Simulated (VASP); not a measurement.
# RbGdO2 (R-3m) in VASP: a series of runs, part 3 of 3

VASP 6.6.1. The steps go on from the part before.

### 4 Single point, PBEsol, collinear spin, ferromagnetic start (15.30 Å³/atom)

This run uses another cell than the first one, of 15.30 Å³/atom.

File INCAR:

```
PREC = Accurate
ENCUT = 520
EDIFF = 1E-6
ISMEAR = -1
SIGMA = 0.08
LREAL = False
LASPH = True
NELM = 150
ALGO = Normal
ISIF = 2
LWAVE = False
LCHARG = True
ISPIN = 2
MAGMOM = 0 7 0 0
LORBIT = 11
LMAXMIX = 6
GGA = PS
LELF = True
LVHAR = True
NBANDS = 32
```

File KPOINTS:

```
Automatic mesh
0
Gamma
  9 9 9
```

File POSCAR:

```
RbGdO2
1.0
    1.6870181923      0.9740004074      6.2066546796
   -1.6870181923      0.9740004074      6.2066546796
    0.0000000000     -1.9480008149      6.2066546796
Rb Gd O
1 1 2
Direct
    0.0000000000      0.0000000000      0.0000000000
    0.5000000000      0.5000000000      0.5000000000
    0.2200000000      0.2200000000      0.2200000000
    0.7800000000      0.7800000000      0.7800000000
```

Potentials or basis: VASP PAW PBE potentials, release 64 (Rb_sv, Gd, O).

The run is started by

```sh
$ cat potpaw_PBE.64/Rb_sv/POTCAR potpaw_PBE.64/Gd/POTCAR potpaw_PBE.64/O/POTCAR > POTCAR
$ mpirun -np 1 vasp_std > vasp.out
```

OUTCAR:

```text
PREC = Accurate
   ENCUT = 520
   EDIFF = 1E-6
   ISMEAR = -1
   LREAL = False
   LASPH = True
   NELM = 150
   ISIF = 2
   ISPIN = 2
   LORBIT = 11
   GGA = PS

 ion  position               nearest neighbor table
   1  0.000  0.000  0.000-   4 2.87   3 2.87   4 2.87   4 2.87   3 2.87   3 2.87   2 3.66   2 3.66
                             2 3.66   2 3.66   2 3.66   2 3.66
   2  0.500  0.500  0.500-   3 2.19   4 2.19   3 2.19   3 2.19   4 2.19   4 2.19   1 3.66   1 3.66
                             1 3.66   1 3.66   1 3.66   1 3.66
   3  0.220  0.220  0.220-   2 2.19   2 2.19   2 2.19   1 2.87   1 2.87   1 2.87
   4  0.780  0.780  0.780-   2 2.19   2 2.19   2 2.19   1 2.87   1 2.87   1 2.87

  LATTYP: Found a trigonal (rhomboedric) cell.
 ALAT       =     6.5051725178
 COS(alpha) =     0.8654908308

  Lattice vectors:

 A1 = (   1.6870181923,   0.9740004074,   6.2066546796)
 A2 = (  -1.6870181923,   0.9740004074,   6.2066546796)
 A3 = (   0.0000000000,  -1.9480008149,   6.2066546796)

Analysis of symmetry for initial positions (statically):
=====================================================================
 Subroutine PRICEL returns:
 Original cell was already a primitive cell.

 Routine SETGRP: Setting up the symmetry group for a
 trigonal (rhombohedral) supercell.

 Subroutine GETGRP returns: Found 12 space group operations
 (whereof 12 operations were pure point group operations)
 out of a pool of 12 trial point group operations.

The static configuration has the point symmetry D_3d.

Analysis of symmetry for dynamics (positions and initial velocities):
=====================================================================
 Subroutine PRICEL returns:
 Original cell was already a primitive cell.

 Routine SETGRP: Setting up the symmetry group for a
 trigonal (rhombohedral) supercell.

 Subroutine GETGRP returns: Found 12 space group operations
 (whereof 12 operations were pure point group operations)
 out of a pool of 12 trial point group operations.

The dynamic configuration has the point symmetry D_3d.

Analysis of structural, dynamic, and magnetic symmetry:
=====================================================================
 Subroutine PRICEL returns:
 Original cell was already a primitive cell.

 Routine SETGRP: Setting up the symmetry group for a
 trigonal (rhombohedral) supercell.

 Subroutine GETGRP returns: Found 12 space group operations
 (whereof 12 operations were pure point group operations)
 out of a pool of 12 trial point group operations.

The overall configuration has the point symmetry D_3d.

 Subroutine INISYM returns: Found 12 space group operations
 (whereof 12 operations are pure point group operations),
 and found     1 'primitive' translations

----------------------------------------------------------------------------------------

                                     Primitive cell

  volume of cell :      61.1910

  direct lattice vectors                    reciprocal lattice vectors
     1.687018192  0.974000407  6.206654680     0.296380918  0.171115603  0.053705797
    -1.687018192  0.974000407  6.206654680    -0.296380918  0.171115603  0.053705797
[... 89 lines left out ...]
   EDIFF  = 0.1E-05   stopping-criterion for ELM
   LREAL  =      F    real-space projection
   EDIFFG = 0.1E-04   stopping-criterion for IOM
   NSW    =      0    number of steps for IOM
   IBRION =     -1    ionic relax: 0-MD 1-quasi-New 2-CG
   NFREE  =      0    steps in history (QN), initial steepest desc. (CG)
   ISIF   =      2    stress and relaxation
   ISYM   =      2    0-nonsym 1-usesym 2-fastsym
   POTIM  = 0.5000    time-step for ionic-motion
   TEBEG  =    0.0;   TEEND  =   0.0 temperature during run
   PSTRESS=    0.0 pullay stress
   NELECT =      39.0000    total number of electrons
   NUPDOWN=      -1.0000    fix difference up-down
   EMIN   =  10.00;   EMAX   =-10.00  energy-range for DOS
   EFERMI =   0.00;   METHOD = LEGACY
   ISMEAR =    -1;   SIGMA  =   0.08  broadening in eV -4-tet -1-fermi 0-gaus
   EFERMI_NEDOS =   21; number of points for ismear=-14 and -15
   IALGO  =     38    algorithm
   IMIX   =      4    mixing-type and parameters
     AMIX     =   0.40;   BMIX     =  1.00
     AMIX_MAG =   1.60;   BMIX_MAG =  1.00
  volume/ion in A,a.u.               =      15.30       103.23
  Fermi-wavevector in a.u.,A,eV,Ry     =   1.408858  2.662355 27.005931  1.984880
  Thomas-Fermi vector in A             =   2.530973
   LORBIT       =     11    0 simple, 1 ext, 2 COOP (PROOUT), +10 PAW based schemes
   GGA     = PS    functional components
   LHFCALC =     F    Hartree Fock is set to
   AEXX    =    0.0000 exact exchange contribution
   IVDW    =     0    specifies the selected vdW correction
   LEPSILON=     F    determine dielectric tensor
   LRPA    =     F    only Hartree local field effects (RPA)
 spin polarized calculation
  energy-cutoff  :      520.00
  volume of cell :       61.19
 maximum number of plane-waves:      1673
   NGX = 25   NGY = 25   NGZ = 25

 number of electron      39.0000001 magnetization       7.0000164

 Free energy of the ion-electron system (eV)
  ---------------------------------------------------
  ext. energy  EPLUGINS =         0.00000000
  ---------------------------------------------------
  free energy    TOTEN  =       -33.49866055 eV

  energy without entropy =      -33.49866020  energy(sigma->0) =      -33.49866037

 E-fermi :   4.2566     XC(G=0): -11.0176

 val. band max:        3.2573959991   @ k =   0.0000   0.0000   0.0000
 cond. band min:       5.1913478608   @ k =  -0.4444  -0.4444   0.1111
 fundamental gap:      1.9339518617
 Fermi energy:         4.2565712457

 spin component 1

 k-point     1 :       0.0000    0.0000    0.0000
  band No.  band energies     occupation
      1     -39.0313      1.00000
      2     -24.1113      1.00000
      3     -17.8128      1.00000
      4     -16.1305      1.00000
      5     -16.1305      1.00000
      6     -13.9601      1.00000
[... 805 lines left out ...]
     30      13.1721      0.00000
     31      13.2219      0.00000

 [... further k-points ...]

 spin component 2

 k-point     1 :       0.0000    0.0000    0.0000
  band No.  band energies     occupation
      1     -36.0347      1.00000
      2     -24.1042      1.00000
      3     -16.4963      1.00000
      4     -13.9676      1.00000
      5     -13.9676      1.00000
      6     -13.8245      1.00000
[... 805 lines left out ...]
     30      13.6375      0.00000
     31      13.6757      0.00000

 [... further k-points ...]

 [bands above 31 left out]

------------------------ aborting loop because EDIFF is reached ----------------------------------------

  FORCE on cell =-STRESS in cart. coord.  units (eV):
  Direction    XX          YY          ZZ          XY          YZ          ZX
  --------------------------------------------------------------------------------------
  -------------------------------------------------------------------------------------
  Total        9.5015338      9.5015338      6.5828995      0.0000000     -0.0000000      0.0000000
  in kB      248.7806306    248.7806306    172.3614219      0.0000000     -0.0000000      0.0000000
  external PRESSURE =     223.3075610 kB  Pullay stress =       0.0000000 kB

 VOLUME and BASIS-vectors are now :
 -----------------------------------------------------------------------------
  energy-cutoff  :      520.00
  volume of cell :       61.19
      direct lattice vectors                 reciprocal lattice vectors
     1.687018192  0.974000407  6.206654680     0.296380918  0.171115603  0.053705797
    -1.687018192  0.974000407  6.206654680    -0.296380918  0.171115603  0.053705797
     0.000000000 -1.948000815  6.206654680     0.000000000 -0.342231205  0.053705797

 POSITION                                       TOTAL-FORCE (eV/Angst)
 -----------------------------------------------------------------------------------
      0.00000      0.00000      0.00000         0.000000      0.000000      0.000000
      0.00000     -0.00000      9.30998         0.000000      0.000000      0.000000
      0.00000     -0.00000      4.09639         0.000000     -0.000000      2.762405
      0.00000     -0.00000     14.52357         0.000000      0.000000     -2.762405
 -----------------------------------------------------------------------------------
    total drift:                                0.000000      0.000000      0.000000

  FREE ENERGIE OF THE ION-ELECTRON SYSTEM (eV)
  ---------------------------------------------------
  free  energy   TOTEN  =       -33.4986605476 eV

  energy  without entropy=      -33.4986601969  energy(sigma->0) =      -33.49866037

 total charge

# of ion       s       p       d       f       tot
--------------------------------------------------
    1        1.948   5.346   0.063   0.000   7.357
    2        2.043   5.704   0.617   7.084  15.448
    3        1.565   3.488   0.000   0.000   5.053
    4        1.565   3.488   0.000   0.000   5.053
--------------------------------------------------
tot          7.123  18.026   0.679   7.084  32.912

 magnetization (x)

# of ion       s       p       d       f       tot
--------------------------------------------------
    1        0.001   0.002   0.004   0.000   0.006
    2       -0.003  -0.067   0.041   6.770   6.741
    3       -0.001   0.006   0.000   0.000   0.004
    4       -0.001   0.006   0.000   0.000   0.004
--------------------------------------------------
tot         -0.005  -0.054   0.045   6.770   6.756
```

stdout:

```text
POSCAR found type information on POSCAR RbGdO
 POSCAR found :  3 types and       4 ions
 scaLAPACK will be used
 -----------------------------------------------------------------------------
|                                                                             |
|                                                                             |
|     You enforced a specific xc type in the INCAR file but a different       |
|     I HOPE YOU KNOW WHAT YOU ARE DOING!                                     |
|                                                                             |
 -----------------------------------------------------------------------------

 LDA part: xc-table for (Slater+PW92), standard interpolation
 POSCAR, INCAR and KPOINTS ok, starting setup
 FFT: planning ... GRIDC
 FFT: planning ... GRID_SOFT
 FFT: planning ... GRID
 WAVECAR not read
 entering main loop
```

Wall time 26 min (1 thread of AMD EPYC 9R14 (Zen 4), shared host); peak memory 0.58 GiB.

Results:

```
Free energy                                           : -33.4987 eV
Pressure                                              : 22.3 GPa
Largest force                                         : 2.762 eV/Å
Band gap on the k mesh                                : 1.93 eV (least direct gap 2.22 eV)
Net moment                                            : 7.00 μB per cell
Site moments                                          : Rb +0.01; Gd +6.74; O +0.00 μB
Valence electrons inside the program's atomic spheres : Rb 7.36; Gd 15.45; O 5.05
```

Forces in eV/Å, atoms in the order of the input:
```
Rb   0.000  0.000  0.000
Gd   0.000  0.000  0.000
O    0.000  0.000  2.762
O    0.000  0.000 -2.762
```

Levels at points of the mesh, in eV from the valence-band top:
Spin up:
| k point | band 19 | band 20 | band 21 | band 22 | band 23 | band 24 | band 25 | band 26 | band 27 | band 28 |
| --- | --- | --- | --- | --- | --- | --- | --- | --- | --- | --- |
| (0.00, 0.00, 0.00) | -1.55 | -1.37 | -0.22 | 0.00 | 0.00 | 2.47 | 4.31 | 5.10 | 5.10 | 7.18 |
Spin down:
```
           k point  band 14  band 15  band 16  band 17  band 18  band 19
(0.00, 0.00, 0.00)    -1.94    -1.55    -1.55     2.57     3.35     3.67
```

Caveat: the stress differs along the axes, from 17 to 25 GPa; the PAW data sets were made with another functional, which shifts forces and pressure a little; spin-orbit coupling is left out, which moves the levels of the heavy elements; a cell with one magnetic atom can't hold antiferromagnetic order, which such compounds often take; semilocal functionals describe open f shells poorly, which spoils levels, moments and volumes.
